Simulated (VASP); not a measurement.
A run of VASP 6.6.1 is set up as follows.

The input INCAR:

```
SYSTEM = YSi2
ALGO = Normal
EDIFF = 1E-6
ENCUT = 520
GGA = PS
ISIF = 2
ISMEAR = -1
LASPH = .TRUE.
LCHARG = .FALSE.
LREAL = .FALSE.
LWAVE = .FALSE.
NBANDS = 16
NELM = 80
PREC = Accurate
SIGMA = 0.05
```

KPOINTS

```
k-points
0
G
  12 12 10
  0 0 0
```

File POSCAR:

```
YSi2
1.0
    3.8804017027      0.0000000000      0.0000000000
   -1.9402008513      3.3605264514      0.0000000000
    0.0000000000      0.0000000000      4.1944799318
Y Si
1 2
Direct
    0.0000000000      0.0000000000      0.0000000000
    0.3333333333      0.6666666667      0.5000000000
    0.6666666667      0.3333333333      0.5000000000
```

Potentials or basis: VASP PAW PBE potentials, release 64 (Y_sv, Si).

Command:

```bash
$ cat potpaw_PBE.64/Y_sv/POTCAR potpaw_PBE.64/Si/POTCAR > POTCAR
$ mpirun -np 1 vasp_std > vasp.out
```

Task: What does it give for the pressure?

Result: 4.3 GPa.

Task: What does it give for the band gap on the k mesh?

Result: Zero (an odd number of electrons rules out a gap without spin polarisation).

Stress tensor (GPa, compression positive):
```
 9.26  0.00  0.00
 0.00  9.26  0.00
 0.00  0.00 -5.52
```

Caveat: the stress differs along the axes, from -6 to 9 GPa; the PAW data sets were made with another functional, which shifts forces and pressure a little.

Run time: a run of the PBEsol single point behind this (3 atoms in its input) took 55 s on one MPI rank of AMD EPYC 7R13 (Zen 3). The host was shared with other jobs.
